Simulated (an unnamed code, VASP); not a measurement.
**GaAs: VASP beside the unnamed code**

Wanted: the spread between two codes on one cell, functional and k mesh. The cell is taken from a series of runs on this material, whose earlier steps may have relaxed, scaled, displaced or heated it; both programs get it as it stands.

Calculated with the unnamed code; plane waves, with VASP 6.6.1 beside it; r2SCAN, spin-orbit coupling.

## (1) The structure

It takes space group F-43m (No. 216, cubic). Conventional cell: a = 5.654 Å, b = 5.654 Å, c = 5.654 Å, α = 90.00°, β = 90.00°, γ = 90.00°. Ga has 4 As at 2.45 Å nearest. Nearest to As lie 4 Ga at 2.45 Å. Farther neighbours are not listed.

Structure file:

```xyz
2
Lattice="0.0000 2.8268 2.8268 2.8268 0.0000 2.8268 2.8268 2.8268 0.0000" Properties=species:S:1:pos:R:3 pbc="T T T"
Ga    0.0000    0.0000    0.0000
As    1.4134    1.4134    1.4134
```

## (2) VASP: single point, r2SCAN, spin-orbit coupling

A single point takes one fixed geometry, so differences don't come from the geometry; what else differs is listed under the comparison.

Lines of VASP's logs that name or quote its potential files are left out.

Input file INCAR:

```
SYSTEM = GaAs
PREC = Accurate
ENCUT = 440
EDIFF = 1E-06
NELM = 200
ISMEAR = -1
SIGMA = 0.02
LREAL = .FALSE.
ALGO = Normal
METAGGA = R2SCAN
LASPH = .TRUE.
LNONCOLLINEAR = .TRUE.
MAGMOM = 0 0 0 0 0 0
NBANDS = 30
GGA_COMPAT = .FALSE.
LSORBIT = .TRUE.
LORBIT = 11
LWAVE = .FALSE.
LCHARG = .FALSE.
ISIF = 2
EFERMI = MIDGAP
LMIXTAU = .TRUE.
KPAR = 2
```

Input file POSCAR:

```
GaAs
1.0
    0.0000000000      2.8268500000      2.8268500000
    2.8268500000      0.0000000000      2.8268500000
    2.8268500000      2.8268500000      0.0000000000
Ga As
1 1
Direct
    0.0000000000      0.0000000000      0.0000000000
    0.2500000000      0.2500000000      0.2500000000
```

Input file KPOINTS:

```
Automatic mesh
0
Gamma
8 8 8
0 0 0
```

PAW data sets: Ga_d and As (PBE family, release 64).

Launch:

```
mpirun -np 2 vasp_ncl
```

Numbers of over 12 decimals in the logs are rounded to 6 here.

What it wrote:

```text
[banner, memory and clock lines left out]
running    2 mpi-ranks, on    1 nodes
 distrk:  each k-point on    1 cores,    2 groups
 distr:  one band on    1 cores,    1 groups

 POSCAR found type information on POSCAR GaAs
 POSCAR found :  2 types and       2 ions
|                                                                             |
|               ----> ADVICE to this user running VASP <----                  |
|                                                                             |
|     You enforced a specific xc type in the INCAR file but a different       |
|     [... a line on the potential file left out ...]
|     I HOPE YOU KNOW WHAT YOU ARE DOING!                                     |
|                                                                             |

 LDA part: xc-table for (None), standard interpolation
 POSCAR, INCAR and KPOINTS ok, starting setup
 FFT: planning ... GRIDC
 FFT: planning ... GRID_SOFT
 FFT: planning ... GRID
 WAVECAR not read
 entering main loop
       N       E                     dE             d eps       ncg     rms          rms(c)
DAV:   1     0.103880115000E+03    0.10388E+03   -0.78166E+03  2810   0.157E+03
DAV:   2    -0.132851367365E+02   -0.11717E+03   -0.11073E+03  2712   0.414E+02
DAV:   3    -0.286625356137E+02   -0.15377E+02   -0.15193E+02  3090   0.110E+02
DAV:   4    -0.291410486574E+02   -0.47851E+00   -0.47770E+00  3026   0.215E+01
DAV:   5    -0.291490362260E+02   -0.79876E-02   -0.79865E-02  2952   0.273E+00    0.318E+00
DAV:   6    -0.270126406976E+02    0.21364E+01   -0.52917E-01  3308   0.150E+01    0.193E+00
DAV:   7    -0.270097760723E+02    0.28646E-02   -0.29843E-01  2732   0.660E+00    0.864E-01
DAV:   8    -0.270430147901E+02   -0.33239E-01   -0.13977E-01  2652   0.470E+00    0.385E-01
DAV:   9    -0.268453122732E+02    0.19770E+00   -0.24503E-01  2622   0.436E+00    0.299E-01
DAV:  10    -0.269538717599E+02   -0.10856E+00   -0.92074E-02  2580   0.269E+00    0.969E-02
DAV:  11    -0.270672738810E+02   -0.11340E+00   -0.59670E-02  2580   0.194E+00    0.595E-02
DAV:  12    -0.270616051816E+02    0.56687E-02   -0.27541E-03  3298   0.523E-01    0.399E-02
DAV:  13    -0.270676728958E+02   -0.60677E-02   -0.20116E-03  2676   0.446E-01    0.256E-02
DAV:  14    -0.270682171221E+02   -0.54423E-03   -0.28277E-04  3106   0.169E-01    0.645E-03
DAV:  15    -0.270683631075E+02   -0.14599E-03   -0.76062E-05  2688   0.926E-02    0.863E-03
DAV:  16    -0.270683716274E+02   -0.85199E-05   -0.71085E-06  3264   0.322E-02    0.411E-03
DAV:  17    -0.270683740359E+02   -0.24084E-05   -0.20768E-06  2440   0.186E-02    0.124E-03
DAV:  18    -0.270683765187E+02   -0.24829E-05   -0.10206E-06  2464   0.114E-02    0.822E-04
DAV:  19    -0.270683766769E+02   -0.15820E-06   -0.31339E-08  1692   0.220E-03
   1 F= -.27068377E+02 E0= -.27068377E+02  d E =-.121733E-11  mag=     0.0000     0.0000    -0.0000
```

From OUTCAR (step 2):

```text
ion  position               nearest neighbor table
   1  0.000  0.000  0.000-   2 2.45   2 2.45   2 2.45   2 2.45
   2  0.250  0.250  0.250-   1 2.45   1 2.45   1 2.45   1 2.45

  LATTYP: Found a face centered cubic cell.
 ALAT       =     5.6537000000

 Subroutine GETGRP returns: Found 24 space group operations
 (whereof 24 operations were pure point group operations)

The static configuration has the point symmetry T_d .

 Found     43 irreducible k-points:

   k-points           NKPTS =     43   k-points in BZ     NKDIM =     43   number of bands    NBANDS=     30

   dimension x,y,z NGX =    28 NGY =   28 NGZ =   28
   dimension x,y,z NGXF=    56 NGYF=   56 NGZF=   56

   ENCUT  =  440.0 eV  32.34 Ry    5.69 a.u.   6.84  6.84  6.84*2*pi/ulx,y,z

   NELECT =      18.0000    total number of electrons

 k-points in reciprocal lattice and weights: Automatic mesh
   0.00000000  0.00000000  0.00000000       0.002
   0.12500000  0.00000000  0.00000000       0.008
  -0.12500000  0.00000000  0.00000000       0.008
   0.25000000  0.00000000  0.00000000       0.008
  -0.25000000  0.00000000  0.00000000       0.008
   0.37500000  0.00000000  0.00000000       0.008
  -0.37500000  0.00000000  0.00000000       0.008
   0.50000000  0.00000000  0.00000000       0.008
   0.12500000  0.12500000  0.00000000       0.012
[...]
-0.37500000  0.50000000  0.12500000       0.023
  -0.25000000  0.50000000  0.25000000       0.012

 average (electrostatic) potential at core
       1 -71.2557       2 -54.9110

 E-fermi :   4.2318

 k-point     1 :       0.0000    0.0000    0.0000
  band No.  band energies     occupation
    ...
     14       3.4600      1.00000
     15       3.7874      1.00000
     16       3.7874      1.00000
     17       3.7874      1.00000
     18       3.7874      1.00000
     19       4.6763      0.00000
     20       4.6763      0.00000
     21       7.5962      0.00000
     22       7.5962      0.00000
     23       7.7797      0.00000
    ...

 k-point     2 :       0.1250    0.0000    0.0000
  band No.  band energies     occupation
    ...
     14       1.7600      1.00000
     15       3.3327      1.00000
     16       3.3327      1.00000
     17       3.5402      1.00000
     18       3.5431      1.00000
     19       5.6551      0.00000
     20       5.6551      0.00000
     21       8.0114      0.00000
     22       8.0114      0.00000
     23       8.1421      0.00000
    ...

 k-point     3 :      -0.1250    0.0000    0.0000
  band No.  band energies     occupation
    ...
     14       1.7600      1.00000
     15       3.3327      1.00000
     16       3.3327      1.00000
     17       3.5402      1.00000
     18       3.5431      1.00000
     19       5.6551      0.00000
     20       5.6551      0.00000
     21       8.0114      0.00000
     22       8.0114      0.00000
     23       8.1421      0.00000
    ...

  Total        0.1385414      0.1385414      0.1385414      0.0000000      0.0000000      0.0000000
  in kB        4.9130563      4.9130563      4.9130563      0.0000000      0.0000000      0.0000000
  external PRESSURE =       4.9130563 kB  Pullay stress =       0.0000000 kB

  energy-cutoff  :      440.00
  volume of cell :       45.18
      direct lattice vectors                 reciprocal lattice vectors
     0.000000000  2.826850000  2.826850000    -0.176875321  0.176875321  0.176875321
     2.826850000  0.000000000  2.826850000     0.176875321 -0.176875321  0.176875321
     2.826850000  2.826850000  0.000000000     0.176875321  0.176875321 -0.176875321

 POSITION                                       TOTAL-FORCE (eV/Angst)
 -----------------------------------------------------------------------------------
      0.00000      0.00000      0.00000         0.000000     -0.000000     -0.000000
      1.41342      1.41342      1.41342        -0.000000      0.000000      0.000000
 -----------------------------------------------------------------------------------
    total drift:                               -0.000003     -0.000003     -0.000003

  FREE ENERGIE OF THE ION-ELECTRON SYSTEM (eV)
  ---------------------------------------------------
  free  energy   TOTEN  =       -27.0683766769 eV

  energy  without entropy=      -27.0683766769  energy(sigma->0) =      -27.06837668

 Spin-Orbit-Coupling matrix elements
 Ion:    1  E_soc:     -0.0114235
 Ion:    2  E_soc:     -0.0226594

 total charge
# of ion       s       p       d       tot
------------------------------------------
    1        0.847   0.796   9.999  11.642
    2        1.203   1.641   0.032   2.876
--------------------------------------------------
tot          2.050   2.437  10.031  14.519

 magnetization (x)
# of ion       s       p       d       tot
------------------------------------------
    1       -0.000  -0.000   0.000  -0.000
    2        0.000  -0.000   0.000  -0.000
--------------------------------------------------
tot         -0.000  -0.000   0.000  -0.000

 magnetization (y)
# of ion       s       p       d       tot
------------------------------------------
    1       -0.000   0.000   0.000  -0.000
    2        0.000   0.000   0.000   0.000
--------------------------------------------------
tot         -0.000   0.000   0.000   0.000

 magnetization (z)
# of ion       s       p       d       tot
------------------------------------------
    1        0.000  -0.000  -0.000  -0.000
    2        0.000   0.000  -0.000   0.000
--------------------------------------------------
tot          0.000   0.000  -0.000   0.000

[... 3 further parts left out ...]
```

The run ends at a pressure of 0.49 GPa.

## (3) the unnamed code: single point, r2SCAN, spin-orbit coupling

The unnamed code runs on its fully relativistic PAW (standard-fr) files.

The same cell, functional, mesh and smearing now go to the unnamed code, which takes its cutoff from its data sets.

Input file input.yaml:

```yaml
crystal:
  lattice:
    - [0.0, 2.82685, 2.82685]
    - [2.82685, 0.0, 2.82685]
    - [2.82685, 2.82685, 0.0]
  atoms:
    - { symbol: Ga, position: [0.0, 0.0, 0.0] }
    - { symbol: As, position: [0.25, 0.25, 0.25] }
kpoints:
  mp_grid: { grid: [8, 8, 8] }
  band_path:
    path:
      - [0.0, 0.0, 0.0]
      - [-0.5, -0.5, 0.0]
      - [-0.375, -0.375, 0.25]
      - [-0.375, 0.0, 0.375]
      - [0.0, 0.0, 0.5]
      - [-0.5, -0.25, 0.25]
    npoints: 1
hamiltonian:
  xc: r2scan
scf:
  occupations: { method: fermi_dirac, width: 0.02 }
  n_extra_bands: 8
magnetization:
  noncollinear: true
  spin_orbit: true
output:
  eigenvalues: true
```

Launch:

```
dft run input.yaml --threads 3 --pin off --max-ram 92160MiB --backend cuda --devices 1 --max-vram 13GiB --events-out ev --progress --plain --runs-dir out
```

What it wrote:

```text
scf.n_extra_bands = 8 over 28 filled bands (N_el = 28.0): the run solves 36 bands
GPUs: using 1 of 1 available (devices: 1).
Engine: dft, x86_64-unknown-linux-gnu
Pseudopotentials: kind: paw_fr
Pseudopotential: Ga, paw_fr, valence charge 13, recommended cutoff 500 eV (meta_gga), Ga.paw#standard-fr
Pseudopotential: As, paw_fr, valence charge 15, recommended cutoff 500 eV (meta_gga), As.paw#standard-fr
Functional definition: r2SCAN
  parameter k0 = 0.174
  parameter k1 = 0.065
  parameter a1 = 4.9479
  exchange = r2scan_x(k0 = k0, k1 = k1, a1 = a1)
  correlation = r2scan_c
non-collinear run that drives no moment, with spin-orbit: no starting moment large enough to seed its density (crystal.atoms[].spin), no starting occupations that ask for one, no magnetisation constraint and no magnetic field, so the semilocal B_xc is pinned to zero
device memory: the entry about to start is reckoned to put 3.8 GiB on a device that reports 47.3 GiB free (of which the cap on the GPU budget leaves the run 13.0 GiB)
GPU FFT provider: cuFFT
GPU libraries: cuBLAS 13.8.2, cuFFT 12.4.0, cuSOLVER 12.3.4
Crystal: 2 atoms, lattice volume = 45.179 Å³
Basis set: ecut = 500 eV, 1139 PW (Γ), exchange–correlation on 120×120×120 points (64 copies of the dense FFT grid, shifted against one another)
Bands: 36, of which v1, the nominal top of the filled ones, is band 28 counted from 1 (27 counted from 0)
Symmetry: 24 space group operations + 24 with time reversal
Magnetic group: BNS 216.75 (UNI 1577), of the structure as read, at distance tolerance 3.6e-5 Å
k-points: 29 of 512 (time reversal used)
Projection manifold: j_resolved (fully-relativistic pseudo-atomic orbitals)
Non-local potential: Ga, projectors of the file, l = 0: 2, l = 1: 4, l = 2: 6, l = 3: 2
Non-local potential: As, projectors of the file, l = 0: 2, l = 1: 4, l = 2: 6, l = 3: 2
PAW form: soft (Blöchl's): semilocal exchange-correlation on the pseudo side does not see the compensation charge
PAW frozen core: Ga, regenerated for the run's functional (the file was generated under x = pbe(κ = 0.804, μ = 0.219515), c = pbe(β = 0.066725))
PAW frozen core: As, regenerated for the run's functional (the file was generated under x = pbe(κ = 0.804, μ = 0.219515), c = pbe(β = 0.066725))
PAW one-centre angular grid: Ga, 590 points (default); XC on 224 Gauss nodes
PAW one-centre angular grid: As, 590 points (default); XC on 257 of its mesh's 2695 points in the sphere
Initial density: superposition of atomic densities (chi_scale 0.1, normalization cell, long waves kept (reshape's long-wave potential 0.00 eV rms))
Initial wavefunctions: pseudopotential atomic-orbital guess
GPU buffer pool allocated for 27000 grid points (all kernels)
GPU transforms: local potential and band sums: pruned to the plane-wave sphere, on 30×30×30
Functional: x = r2scan, c = r2scan; τ floored in thin density (d = 2e-4 eV/Å³)
iter 1 solved again at ethr=1.69e-3 eV; its pass at ethr=3.10e-3 eV (dr2=4.73e-1 eV) is discarded
SCF iter   1: F=—  HF=-8650.255803 eV  |F-HF|=—  |Δ(HF+E_count)|=         —  Δρ=4.23e-2  dr2=4.74e-1  dr2_τ=1.32e-3  dr2_m=0.00e0 (ungated)  ethr=1.69e-3  |M|=0.00e0 ∫|m|=0.00e0 μB  |m|>n=0.0e0 m-floor=0.0e0 τ_xc=0.0e0  β_m=0.30  ⟨swp⟩=1.2  Hψ=6208  notcnv=0
preconditioner: auto → none  [insulator: Δε(μ)=0.697 eV  Ē_g=16.610 eV  σ=0.020 eV  W_gap=1.00  n_scr=14 (ndim 8)  ℏωp=23.4 eV  f_vac=0.001  D(μ)=0.00/eV (n_scr^D=0)  ε∞_Penn≈3.0]
SCF iter   2: F=—  HF=-8650.264623 eV  |F-HF|=—  |Δ(HF+E_count)|=   8.82e-3  Δρ=2.81e-2  dr2=2.04e-1  dr2_τ=3.35e-4  dr2_m=0.00e0 (ungated)  ethr=1.69e-3  |M|=0.00e0 ∫|m|=0.00e0 μB  |m|>n=0.0e0 m-floor=0.0e0 τ_xc=0.0e0  β_m=0.57  ⟨swp⟩=2.0  Hψ=1278  notcnv=0
SCF iter   3: F=—  HF=-8650.280543 eV  |F-HF|=—  |Δ(HF+E_count)|=   1.59e-2  Δρ=5.43e-3  dr2=7.53e-3  dr2_τ=4.00e-5  dr2_m=0.00e0 (ungated)  ethr=7.28e-4  |M|=0.00e0 ∫|m|=0.00e0 μB  |m|>n=0.0e0 m-floor=0.0e0 τ_xc=0.0e0  β_m=0.52  ⟨swp⟩=3.1  Hψ=1529  notcnv=0
SCF iter   4: F=—  HF=-8650.277630 eV  |F-HF|=—  |Δ(HF+E_count)|=   2.91e-3  Δρ=8.96e-4  dr2=1.49e-4  dr2_τ=1.34e-6  dr2_m=0.00e0 (ungated)  ethr=2.69e-5  |M|=0.00e0 ∫|m|=0.00e0 μB  |m|>n=0.0e0 m-floor=0.0e0 τ_xc=0.0e0  β_m=0.56  ⟨swp⟩=2.7  Hψ=1891  notcnv=0  defer=12
SCF iter   5: F=—  HF=-8650.277609 eV  |F-HF|=—  |Δ(HF+E_count)|=   2.12e-5  Δρ=3.11e-4  dr2=1.69e-5  dr2_τ=1.37e-7  dr2_m=0.00e0 (ungated)  ethr=5.33e-7  |M|=0.00e0 ∫|m|=0.00e0 μB  |m|>n=0.0e0 m-floor=0.0e0 τ_xc=0.0e0  β_m=0.62  ⟨swp⟩=2.0  Hψ=1704  notcnv=0  defer=12
SCF iter   6: F=—  HF=-8650.277702 eV  |F-HF|=—  |Δ(HF+E_count)|=   9.38e-5  Δρ=5.79e-5  dr2=7.37e-7  dr2_τ=4.95e-9  dr2_m=0.00e0 (ungated)  ethr=6.04e-8  |M|=0.00e0 ∫|m|=0.00e0 μB  |m|>n=0.0e0 m-floor=0.0e0 τ_xc=0.0e0  β_m=0.68  ⟨swp⟩=2.0  Hψ=1740  notcnv=0  defer=12
SCF iter   7: F=-8650.277703 eV  HF=-8650.277703 eV  |F-HF|=9.37e-9  |Δ(HF+E_count)|=   6.69e-7  Δρ=1.04e-5  dr2=2.39e-8  dr2_τ=3.34e-10  dr2_m=0.00e0 (ungated)  ethr=3.57e-10  |M|=0.00e0 ∫|m|=0.00e0 μB  |m|>n=0.0e0 m-floor=0.0e0 τ_xc=0.0e0  ⟨swp⟩=4.8  Hψ=3716  notcnv=0
SCF 1 converged in 7 iterations: F = -8650.277703 eV  dr2 = 2.39e-8
  greatest PAW one-centre occupation: 0.999 electrons in one spin orbital (limit 2), on the As atom at site 1 (counted from 0), in its partial waves of l = 2
device memory: the entry about to start is reckoned to put 2.2 GiB on a device that reports 38.9 GiB free (of which the cap on the GPU budget leaves the run 13.0 GiB)
NSCF: frozen V_eff on 6 k-points
SCF converged after 7 iterations
Magnetization: |M| = 0.0000 μB,  M = (+0.0000, +0.0000, +0.0000) μB
Absolute magnetization: 0.0000 μB (∫|m|)
  site 0: m = (+0.0000, +0.0000, +0.0000) μB, |m| = 0.0000 μB  (R = 1.01 Å)
  site 1: m = (+0.0000, +0.0000, +0.0000) μB, |m| = 0.0000 μB  (R = 1.01 Å)
Free energy (F): -8650.277703 eV
Harris-Foulkes:  -8650.277703 eV  (|F-HF|=9.37e-9)
Internal energy: -8650.277703 eV  (E = F + TS)
E sigma→0 (E₀):  -8650.277703 eV
Fermi energy:    8.507714 eV
--- Per-component energies (eV) ---
  E_band       = -331.030661
  E_kinetic    = 218.663801
  E_local      = -3919.272962  (includes V_loc(G=0)·N_el)
  E_nonlocal   = -242.512736
  E_hartree    = 1977.271041
  E_xc         = -136.659660
  E_vxc        = -143.979062  (∫ρ·V_xc dr)
  E_paw        = -3846.958907  (= ΣΔE_a)
  E_vpaw       = -205.989350  (= ΣTr[D̂ρ^β])
  E_aug_tail   = -0.000041  (compensation charges beyond the density's cutoff)
  E_vtau       = 7.517668  (kinetic-family band-sum trace: ∫τ·v_τ [+ j·A + Jᵃ·Aᵃ] dr)
  E_ewald      = -2698.727786
  E_core_change = -2.080453  (= ΣΔE_core)
  E_smearing   = -0.000000  (= −TS)
  E_closure    = 0.000000  (closes the sum)
  Σ components = -8650.277703   (vs F -8650.277703, Δ=0.00e0)
--- Band table (eV; the first three rows and the last of 29) ---
  k-point 0: bands = [... 24 lower, 8.0454, 8.0454, 8.0454, 8.0454, 8.9562, 8.9562, 11.8648, 11.8648, ... 4 higher]
  k-point 1: bands = [... 24 lower, 7.5908, 7.5908, 7.7984, 7.8013, 9.9287, 9.9287, 12.2800, 12.2800, ... 4 higher]
  k-point 2: bands = [... 24 lower, 7.1325, 7.1325, 7.3361, 7.3396, 9.7734, 9.7734, 12.8308, 12.8308, ... 4 higher]
  k-point 28: bands = [... 24 lower, 4.2285, 4.3493, 4.4871, 4.5259, 12.8528, 13.0076, 13.0443, 13.0496, ... 4 higher]
```

The job ended after 6.2 s (1 × NVIDIA H100 80GB HBM3 (shared by up to 6 runs) with 3 threads of AMD EPYC 7R13 (Zen 3), shared host; peak memory 1.1 GiB).

The column dr2 measures how far the density is from self-consistency, as an energy; F and HF (Harris–Foulkes) agree once it is small.

## (4) Differences

Known differences besides the potentials themselves: spin-orbit coupling enters by fully relativistic files in the unnamed code and inside the spheres in VASP; VASP keeps PBE cores, the unnamed code makes them for the functional; the data sets hold 28 valence electrons in the unnamed code (on its fully relativistic PAW (standard-fr) files) and 18 in VASP; the cutoff is 500 eV in the unnamed code and 440 eV in VASP. Total energies have different zeros and are not compared.

The two programs side by side:

| quantity | unnamed code | VASP | difference |
| --- | --- | --- | --- |
| gap on the k mesh (eV) | 0.911 | 0.889 | +0.022 |

A gap on the mesh is an upper bound, since the band edges may lie between its points.

## (5) Results

- difference in gap on the k mesh (single point, r2SCAN, spin-orbit coupling): 0.022 eV

The difference in gap on the k mesh is 0.022 eV (single point, r2SCAN, spin-orbit coupling), within the 0.08 eV picked in this series as the mark of a large difference. The data sets hold unlike numbers of valence electrons (28 in the unnamed code and 18 in VASP), so part of the differences may come from the potentials. Such differences can come from data sets, numerical settings and the points named under the comparisons, not from the functional's error against experiment.

[Lines on the potential files, build, host, timing and source positions are cut from VASP's logs without a mark.]

[Logs are printed without paths, hosts, clocks, repeated set-up lines and the standing remarks that a program may print on its own settings, such as how far it seeks lower states.]

[Hosts, paths, dates, database ids (printed as entryN), source tags and the programs' standing remarks are cut or masked in the printed files.]

[VASP runs that did not converge can be left out without a line of their own.]
